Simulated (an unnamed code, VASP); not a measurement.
**CsMg3: VASP beside the unnamed code**

File INCAR:

```
SYSTEM = CsMg3
PREC = Accurate
ENCUT = 600
EDIFF = 1E-7
ISMEAR = -1
SIGMA = 0.05
LREAL = .False.
LASPH = .True.
NELM = 60
ALGO = Normal
ISIF = 3
LWAVE = .False.
LCHARG = .False.
GGA = RE
IBRION = 2
NSW = 60
EDIFFG = -0.02
```

File KPOINTS:

```
Automatic mesh
0
Gamma
  5 5 3
  0 0 0
```

Contents of POSCAR:

```
CsMg3
1.0
    3.7526040000      0.0000000000      0.0000000000
    0.0000000000      4.9007570000      0.0000000000
    0.0000000000      0.0000000000      8.4345170000
Cs Mg
1 3
Direct
    0.5000000000      0.0000000000      0.1375930000
    0.5000000000      0.5000000000      0.7490380000
    0.0000000000      0.5000000000      0.4491800000
    0.0000000000      0.0000000000      0.6641890000
```

The input input.yaml:

```yaml
crystal:
  lattice:
    - [3.752604, 0.0, 0.0]
    - [0.0, 4.900757, 0.0]
    - [0.0, 0.0, 8.434517]
  atoms:
    - { symbol: Cs, position: [0.5, 0.0, 0.137593] }
    - { symbol: Mg, position: [0.5, 0.5, 0.749038] }
    - { symbol: Mg, position: [0.0, 0.5, 0.44918] }
    - { symbol: Mg, position: [0.0, 0.0, 0.664189] }
hamiltonian:
  xc: revpbe
  pseudopotentials: { kind: paw }
kpoints:
  mp_grid: { grid: [5, 5, 3] }
scf:
  occupations: { method: fermi_dirac, width: 0.05 }
output:
  forces: true
  stress: true
  eigenvalues: true
  write_density: true
  write_potential: true
  elf: true
  volumetric_format: npy
relax:
  f_tol: 0.01
  max_steps: 40
  cell: { stress_tol: 0.05 }
```

The cell comes from a database or a generator and needn't be the stable form of this composition.

Alike in both runs: task relaxation of cell and atoms; functional revPBE; k mesh 5 × 5 × 3; occupations fermi-dirac, width 0.05 eV; no spin polarisation.

|  | VASP | unnamed code |
| --- | --- | --- |
| version | VASP 6.6.1 | unnamed code |
| potentials or method | VASP PAW PBE potentials, release 64 (Cs_sv, Mg) | unnamed-code PAW |
| plane-wave cutoff (eV) | 600 | 420 |
| valence electrons in the cell | 15 | 39 |

|  | VASP | unnamed code | unnamed code less VASP |
| --- | --- | --- | --- |
| gap on the k mesh at the Fermi level, each at its own relaxed structure (eV) | none | none | - |
| relaxed volume (Å³/atom) | 39.83 | 40.01 | +0.176 |
| relaxed cell length with the largest relative difference (Å) | 8.510 | 8.367 | -0.1434 |
| energy change over the relaxation (meV/atom) | -9 | -9 | -0.7 |

A gap of «none» marks a metal or a gap that the smearing closes. The two sets of potentials don't hold the same shells in valence.

Caveats: the PAW data sets were made with another functional, which shifts forces and pressure a little (VASP); the plane-wave basis is chosen anew once the cell has moved, so the energies of steps on either side of that aren't comparable (unnamed code); the PAW data sets come from PBE, with cores solved anew for the run's functional, which leaves a small shift of forces and pressure (unnamed code). The runs have no spin-orbit coupling, so splittings on Cs are missing.

Time and hardware:

|  | VASP | unnamed code |
| --- | --- | --- |
| wall time | not given | 27 s |
| run on | 1 core | 2 threads |
| processor | Intel Xeon 6975P-C (Granite Rapids) | Arm Neoverse V2 |
| launch command | `mpirun -np 1 vasp_std > vasp.out` | `dft run input.yaml --threads 2 --pin off --max-ram 5632MiB --backend cpu --events-out ev --progress --plain --runs-dir out` |

Each time is that of a single run on a shared host, so it is rough. The unnamed code's time covers its whole relaxation, of 8 steps. The unnamed code was a development build.
